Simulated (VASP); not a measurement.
# HfSiO₄: relaxation of the cell

HfSiO₄, I4_1/amd (no. 141), 12 atoms in the cell. PBEsol; PAW potentials Hf_pv, Si, O (PBE set).

## Input

INCAR.step1:
```
SYSTEM = HfSiO4
ALGO = Normal
EDIFF = 1E-8
EDIFFG = -0.005
ENCUT = 720
GGA = PS
IBRION = 2
ISIF = 3
ISMEAR = 0
KPAR = 4
LASPH = .TRUE.
LCHARG = .FALSE.
LREAL = .FALSE.
LWAVE = .FALSE.
NELM = 120
NSW = 60
PREC = Accurate
SIGMA = 0.02
```

INCAR.step2, as INCAR.step1 but for:
```
- EDIFFG = -0.005
- IBRION = 2
+ EDIFFG = -0.001
+ IBRION = 1
```

KPOINTS:
```
k-points
0
Gamma
  7 7 7
```

POSCAR.step1:
```
HfSiO4
1.0
   -3.2862500000      3.2862500000      2.9816000000
    3.2862500000     -3.2862500000      2.9816000000
    3.2862500000      3.2862500000     -2.9816000000
Hf Si O
2 2 8
Direct
    0.0000000000      0.0000000000      0.0000000000
    0.7500000000      0.2500000000      0.5000000000
    0.5000000000      0.5000000000      0.0000000000
    0.2500000000      0.7500000000      0.5000000000
    0.6802000000      0.4957000000      0.8155000000
    0.2457000000      0.9302000000      0.3155000000
    0.6802000000      0.8647000000      0.1845000000
    0.6147000000      0.9302000000      0.6845000000
    0.0698000000      0.3853000000      0.3155000000
    0.5043000000      0.3198000000      0.1845000000
    0.0698000000      0.7543000000      0.6845000000
    0.1353000000      0.3198000000      0.8155000000
```

Commands (each step's output is kept before the next begins):
```
cat potpaw_PBE.64/Hf_pv/POTCAR potpaw_PBE.64/Si/POTCAR potpaw_PBE.64/O/POTCAR > POTCAR
cp INCAR.step1 INCAR
cp POSCAR.step1 POSCAR
mpirun -np 4 vasp_std > vasp.out
cp CONTCAR POSCAR
cp INCAR.step2 INCAR
mpirun -np 4 vasp_std > vasp.out
```

## Result

- Volume (A^3): 128.185
- Pressure left (GPa): 0.01
- Ionic steps: 12
- SCF steps in all: 130

Ionic steps:

| Step | Energy (eV) | Largest force (eV/A) | Volume (A^3/atom) | Pressure (GPa) | SCF steps |
|---|---|---|---|---|---|
| 1 | -113.47526 | 0.6687 | 10.7332 | -0.23 | 16 |
| 2 | -113.42850 | 1.0441 | 10.7093 | -1.94 | 12 |
| 3 | -113.50898 | 0.0764 | 10.7239 | -1.05 | 10 |
| 4 | -113.50976 | 0.0209 | 10.6275 | 1.21 | 18 |
| 5 | -113.51159 | 0.0463 | 10.6712 | 0.16 | 12 |
| 6 | -113.51222 | 0.0233 | 10.6766 | 0.09 | 9 |
| 7 | -113.51238 | 0.0105 | 10.6809 | 0.02 | 9 |
| 8 | -113.51245 | 0.0116 | 10.6835 | -0.04 | 9 |
| 9 | -113.51245 | 0.0109 | 10.6834 | -0.04 | 4 |
| 10 | -113.51245 | 0.0087 | 10.6809 | 0.07 | 8 |
| 11 | -113.51247 | 0.0008 | 10.6821 | 0.01 | 7 |
| 12 | -113.51103 | 0.0008 | 10.6821 | 0.01 | 16 |

The volume after each pass is 10.6821, 10.6821 A^3/atom.

VASP 6.6.1 took 848 s on 4 cores (Intel Xeon Platinum 8375C @ 2.90GHz (Ice Lake)), a shared host.
